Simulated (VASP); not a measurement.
# TiHg in VASP: a series of runs

TiHg is run at these levels: PBEsol; tasks: single point.

Everything below comes from runs of VASP 6.6.1. Logs are shortened: lines on timing, memory, paths and dates and some standing lists are left out, and cuts for length are marked.

## (1) The cell of the first run

The structure is tetragonal, space group P4/mmm (No. 123). The conventional cell has a = 2.904 Å, b = 2.904 Å, c = 4.264 Å, α = 90.00°, β = 90.00°, γ = 90.00°. Within 3.8 Å of Ti (site symmetry 4/mmm) lie 4 Ti at 2.90 Å and 8 Hg at 2.96 Å. Within 3.8 Å of Hg (site symmetry 4/mmm) lie 4 Hg at 2.90 Å and 8 Ti at 2.96 Å.

## (2) Single point, PBEsol (strained)

Input file INCAR:

```
SYSTEM = TiHg
  PREC = Accurate
  ENCUT = 520
  EDIFF = 1E-6
  ISMEAR = 0
  SIGMA = 0.1
  LREAL = .False.
  LASPH = .True.
  NELM = 100
  ALGO = Normal
  ISIF = 2
  LWAVE = .False.
  LCHARG = .False.
  GGA = PS
  NBANDS = 19
```

Input file KPOINTS:

```
regular mesh
0
Gamma
  14 14 10
  0 0 0
```

Input file POSCAR:

```
TiHg
1.0
    2.9043469800      0.0000000000      0.0000000000
    0.0000000000      2.9043469800      0.0000000000
    0.0000000000      0.0000000000      4.2641440200
Ti Hg
1 1
Direct
    0.5000000000      0.5000000000      0.5000000000
    0.0000000000      0.0000000000      0.0000000000
```

Potentials or basis: VASP PAW PBE potentials, release 64 (Ti_sv, Hg).

On the command line:

```bash
$ cat potpaw_PBE.64/Ti_sv/POTCAR potpaw_PBE.64/Hg/POTCAR > POTCAR
$ mpirun -np 1 vasp_std > vasp.out
```

OUTCAR:

```text
SYSTEM = TiHg
   PREC = Accurate
   ENCUT = 520
   EDIFF = 1E-6
   ISMEAR = 0
   LREAL = .False.
   LASPH = .True.
   NELM = 100
   ISIF = 2
   GGA = PS

 ion  position               nearest neighbor table
   1  0.500  0.500  0.500-   2 2.96   2 2.96   2 2.96   2 2.96   2 2.96   2 2.96   2 2.96   2 2.96

   2  0.000  0.000  0.000-   1 2.96   1 2.96   1 2.96   1 2.96   1 2.96   1 2.96   1 2.96   1 2.96

  LATTYP: Found a simple tetragonal cell.
 ALAT       =     2.9043469800
 C/A-ratio  =     1.4681937280

  Lattice vectors:

 A1 = (   2.9043469800,   0.0000000000,   0.0000000000)
 A2 = (   0.0000000000,   2.9043469800,   0.0000000000)
 A3 = (   0.0000000000,   0.0000000000,   4.2641440200)

Analysis of symmetry for initial positions (statically):
=====================================================================
 Subroutine PRICEL returns:
 Original cell was already a primitive cell.

 Routine SETGRP: Setting up the symmetry group for a
 simple tetragonal supercell.

 Subroutine GETGRP returns: Found 16 space group operations
 (whereof 16 operations were pure point group operations)
 out of a pool of 16 trial point group operations.

The static configuration has the point symmetry D_4h.

Analysis of symmetry for dynamics (positions and initial velocities):
=====================================================================
 Subroutine PRICEL returns:
 Original cell was already a primitive cell.

 Routine SETGRP: Setting up the symmetry group for a
 simple tetragonal supercell.

 Subroutine GETGRP returns: Found 16 space group operations
 (whereof 16 operations were pure point group operations)
 out of a pool of 16 trial point group operations.

The dynamic configuration has the point symmetry D_4h.

 Subroutine INISYM returns: Found 16 space group operations
 (whereof 16 operations are pure point group operations),
 and found     1 'primitive' translations

----------------------------------------------------------------------------------------

                                     Primitive cell

  volume of cell :      35.9690

  direct lattice vectors                    reciprocal lattice vectors
     2.904346980  0.000000000  0.000000000     0.344311478  0.000000000  0.000000000
     0.000000000  2.904346980  0.000000000     0.000000000  0.344311478  0.000000000
     0.000000000  0.000000000  4.264144020     0.000000000  0.000000000  0.234513655

  length of vectors
     2.904346980  2.904346980  4.264144020     0.344311478  0.344311478  0.234513655

  position of ions in fractional coordinates (direct lattice)
     0.500000000  0.500000000  0.500000000
     0.000000000  0.000000000  0.000000000

  ion indices of the primitive-cell ions
   primitive index   ion index
                 1           1
                 2           2

----------------------------------------------------------------------------------------

 KPOINTS: regular mesh

Automatic generation of k-mesh.
 Grid dimensions read from file:
 generate k-points for:   14   14   10

 Generating k-lattice:

  Cartesian coordinates                     Fractional coordinates (reciprocal lattice)
     0.024593677  0.000000000  0.000000000     0.071428571  0.000000000  0.000000000
     0.000000000  0.024593677  0.000000000     0.000000000  0.071428571  0.000000000
     0.000000000  0.000000000  0.023451366     0.000000000  0.000000000  0.100000000

  Length of vectors
     0.024593677  0.024593677  0.023451366

  Shift w.r.t. Gamma in fractional coordinates (k-lattice)
     0.000000000  0.000000000  0.000000000

 Subroutine IBZKPT returns following result:
 ===========================================

 Found    216 irreducible k-points:

 Following reciprocal coordinates:
            Coordinates               Weight
  0.000000  0.000000  0.000000      1.000000
  0.071429  0.000000  0.000000      4.000000
  0.142857  0.000000  0.000000      4.000000
  0.214286  0.000000  0.000000      4.000000
  0.285714  0.000000  0.000000      4.000000
  0.357143  0.000000  0.000000      4.000000
[... 16 lines left out ...]
  0.285714  0.214286  0.000000      8.000000
  0.357143  0.214286  0.000000      8.000000
 [... further k-points ...]
   k-points           NKPTS =    216   k-points in BZ     NKDIM =    216   number of bands    NBANDS=     19
   number of dos      NEDOS =    301   number of ions     NIONS =      2
   total plane-waves  NPLWV =  18432
   dimension x,y,z NGX =    24 NGY =   24 NGZ =   32
   dimension x,y,z NGXF=    48 NGYF=   48 NGZF=   64
   ions per type =               1   1
   NGX,Y,Z   is equivalent  to a cutoff of  13.74, 13.74, 12.48 a.u.
   NGXF,Y,Z  is equivalent  to a cutoff of  27.48, 27.48, 24.95 a.u.
 SYSTEM =  TiHg
   PREC   = accura    normal or accurate (medium, high low for compatibility)
   ISTART =      0    job   : 0-new  1-cont  2-samecut
   ICHARG =      2    charge: 1-file 2-atom 10-const
   ISPIN  =      1    spin polarized calculation?
   LNONCOLLINEAR =      F non collinear calculations
   LSORBIT =      F    spin-orbit coupling
   LASPH  =      T    aspherical Exc in radial PAW
   ENCUT  =  520.0 eV  38.22 Ry    6.18 a.u.   5.40  5.40  7.93*2*pi/ulx,y,z
   NELM   =    100;   NELMIN=  2; NELMDL= -5     # of ELM steps
   EDIFF  = 0.1E-05   stopping-criterion for ELM
   LREAL  =      F    real-space projection
   EDIFFG = 0.1E-04   stopping-criterion for IOM
   NSW    =      0    number of steps for IOM
   IBRION =     -1    ionic relax: 0-MD 1-quasi-New 2-CG
   NFREE  =      0    steps in history (QN), initial steepest desc. (CG)
   ISIF   =      2    stress and relaxation
   ISYM   =      2    0-nonsym 1-usesym 2-fastsym
   POTIM  = 0.5000    time-step for ionic-motion
   TEBEG  =    0.0;   TEEND  =   0.0 temperature during run
   PSTRESS=    0.0 pullay stress
   NELECT =      24.0000    total number of electrons
   NUPDOWN=      -1.0000    fix difference up-down
   EMIN   =  10.00;   EMAX   =-10.00  energy-range for DOS
   EFERMI =   0.00;   METHOD = LEGACY
   ISMEAR =     0;   SIGMA  =   0.10  broadening in eV -4-tet -1-fermi 0-gaus
   EFERMI_NEDOS =   21; number of points for ismear=-14 and -15
   IALGO  =     38    algorithm
   IMIX   =      4    mixing-type and parameters
     AMIX     =   0.40;   BMIX     =  1.00
     AMIX_MAG =   1.60;   BMIX_MAG =  1.00
  volume/ion in A,a.u.               =      17.98       121.37
  Fermi-wavevector in a.u.,A,eV,Ry     =   1.430548  2.703343 27.843863  2.046466
  Thomas-Fermi vector in A             =   2.550381
   LORBIT       =      0    0 simple, 1 ext, 2 COOP (PROOUT), +10 PAW based schemes
   GGA     = PS    functional components
   LHFCALC =     F    Hartree Fock is set to
   AEXX    =    0.0000 exact exchange contribution
   IVDW    =     0    specifies the selected vdW correction
   LEPSILON=     F    determine dielectric tensor
   LRPA    =     F    only Hartree local field effects (RPA)
 non-spin polarized calculation
 Gauss-broadening in eV      SIGMA  =   0.10
  energy-cutoff  :      520.00
  volume of cell :       35.97
 maximum number of plane-waves:       990
 NGX is ok and might be reduce to    24
   NGX = 11   NGY = 11   NGZ = 15

 number of electron      24.0000009 magnetization

 Free energy of the ion-electron system (eV)
  ---------------------------------------------------
  ext. energy  EPLUGINS =         0.00000000
  ---------------------------------------------------
  free energy    TOTEN  =        -9.14000634 eV

  energy without entropy =       -9.12864698  energy(sigma->0) =       -9.13432666

 E-fermi :   6.4541     XC(G=0): -12.0339

 val. band max:        6.4533885049   @ k =   0.2143   0.1429   0.5000
 cond. band min:       6.4568689749   @ k =   0.4286   0.1429   0.0000
 fundamental gap:      0.0034804700
 Fermi energy:         6.4541388764

 k-point     1 :       0.0000    0.0000    0.0000
  band No.  band energies     occupation
      1     -50.3336      2.00000
      2     -26.8593      2.00000
      3     -26.4152      2.00000
      4     -26.4152      2.00000
      5      -3.2437      2.00000
      6      -2.3932      2.00000
[... 11 lines left out ...]
     18      16.2045      0.00000
     19      16.2045      0.00000

 k-point     2 :       0.0714    0.0000    0.0000
  band No.  band energies     occupation
      1     -50.3316      2.00000
      2     -26.8574      2.00000
      3     -26.4338      2.00000
      4     -26.4136      2.00000
      5      -3.1301      2.00000
      6      -2.3367      2.00000
[... 11 lines left out ...]
     18      15.5369      0.00000
     19      16.4125      0.00000

 k-point     3 :       0.1429    0.0000    0.0000
  band No.  band energies     occupation
      1     -50.3257      2.00000
      2     -26.8521      2.00000
      3     -26.4858      2.00000
      4     -26.4093      2.00000
      5      -2.8401      2.00000
      6      -2.1281      2.00000
[... 11 lines left out ...]
     18      14.2896      0.00000
     19      17.0050      0.00000

 k-point     4 :       0.2143    0.0000    0.0000
  band No.  band energies     occupation
      1     -50.3173      2.00000
      2     -26.8443      2.00000
      3     -26.5602      2.00000
      4     -26.4030      2.00000
      5      -2.5459      2.00000
      6      -1.6268      2.00000
[... 11 lines left out ...]
     18      13.5190      0.00000
     19      17.9112      0.00000

 k-point     5 :       0.2857    0.0000    0.0000
  band No.  band energies     occupation
      1     -50.3079      2.00000
      2     -26.8356      2.00000
      3     -26.6420      2.00000
      4     -26.3959      2.00000
      5      -2.3492      2.00000
      6      -1.2156      2.00000
[... 11 lines left out ...]
     18      13.2745      0.00000
     19      19.0545      0.00000
[... 334 lines left out ...]
      2     -26.8125      2.00000
      3     -26.7732      2.00000
      4     -26.4503      2.00000
      5      -1.6354      2.00000
      6      -1.6213      2.00000
[... 11 lines left out ...]
     18      15.1322      0.00000
     19      15.8211      0.00000

 k-point    22 :       0.2143    0.2143    0.0000
  band No.  band energies     occupation
      1     -50.3012      2.00000
      2     -26.8287      2.00000
      3     -26.5502      2.00000
      4     -26.5395      2.00000
      5      -1.5311      2.00000
      6      -1.4523      2.00000
[... 11 lines left out ...]
     18      13.0247      0.00000
     19      14.7379      0.00000

 k-point    23 :       0.2857    0.2143    0.0000
  band No.  band energies     occupation
      1     -50.2920      2.00000
      2     -26.8197      2.00000
      3     -26.6252      2.00000
      4     -26.5357      2.00000
      5      -1.4637      2.00000
      6      -1.2031      2.00000
[... 11 lines left out ...]
     18      12.8385      0.00000
     19      15.0337      0.00000

 k-point    24 :       0.3571    0.2143    0.0000
  band No.  band energies     occupation
      1     -50.2836      2.00000
      2     -26.8116      2.00000
      3     -26.6964      2.00000
      4     -26.5279      2.00000
      5      -1.4762      2.00000
      6      -1.4277      2.00000
[... 11 lines left out ...]
     18      13.2404      0.00000
     19      15.6897      0.00000

 [... further k-points ...]
[... 5 lines left out ...]
  --------------------------------------------------------------------------------------
  -------------------------------------------------------------------------------------
  Total        0.2709885      0.2709885     -0.9286909      0.0000000     -0.0000000      0.0000000
  in kB       12.0707019     12.0707019    -41.3668943      0.0000000     -0.0000000      0.0000000
  external PRESSURE =      -5.7418301 kB  Pullay stress =       0.0000000 kB

 VOLUME and BASIS-vectors are now :
 -----------------------------------------------------------------------------
  energy-cutoff  :      520.00
  volume of cell :       35.97
      direct lattice vectors                 reciprocal lattice vectors
     2.904346980  0.000000000  0.000000000     0.344311478  0.000000000  0.000000000
     0.000000000  2.904346980  0.000000000     0.000000000  0.344311478  0.000000000
     0.000000000  0.000000000  4.264144020     0.000000000  0.000000000  0.234513655

 POSITION                                       TOTAL-FORCE (eV/Angst)
 -----------------------------------------------------------------------------------
      1.45217      1.45217      2.13207         0.000000      0.000000      0.000000
      0.00000      0.00000      0.00000         0.000000      0.000000      0.000000
 -----------------------------------------------------------------------------------
    total drift:                                0.000000      0.000000     -0.000000

  FREE ENERGIE OF THE ION-ELECTRON SYSTEM (eV)
  ---------------------------------------------------
  free  energy   TOTEN  =        -9.1400063370 eV

  energy  without entropy=       -9.1286469773  energy(sigma->0) =       -9.13432666
```

Run time: 90 s. Hardware: 1 thread of AMD EPYC 9R14 (Zen 4), shared host; peak memory 0.24 GiB.

What came out:

| Quantity | Value |
| --- | --- |
| Free energy | -9.1400 eV |
| Pressure | -0.6 GPa |
| Band gap on the k mesh | zero (bands 12 and 13 overlap by 1.31 eV) |

Stress tensor (GPa, compression positive):
```
 1.21  0.00  0.00
 0.00  1.21  0.00
 0.00  0.00 -4.14
```

Levels at points of the mesh, in eV from the Fermi level:
```
           k point  band 9  band 10  band 11  band 12  band 13  band 14  band 15  band 16
(0.00, 0.00, 0.00)   -6.92    -6.36    -0.66    -0.62     0.22     2.09     2.09     2.79
(0.50, 0.00, 0.00)   -6.73    -3.72    -3.03    -1.39    -0.46     1.41     1.98     3.88
(0.50, 0.50, 0.00)   -5.56    -1.81     0.68     0.68     1.06     1.06     1.61     3.59
(0.00, 0.00, 0.50)   -6.79    -6.35    -4.90    -0.81     0.29     1.52     1.52     2.76
(0.50, 0.00, 0.50)   -6.81    -3.29    -1.92    -0.70    -0.42     1.72     1.93     2.16
(0.50, 0.50, 0.50)   -5.55    -2.15    -1.56    -1.56     1.52     1.97     3.60     5.51
```

Caveat: the cell differs from its parent crystal (strained); the stress differs along the axes, from -4 to 1 GPa; the PAW data sets were made with another functional, which shifts forces and pressure a little; spin-orbit coupling is left out, which moves the levels of the heavy elements.

(Part 1 of 3 ends here.)
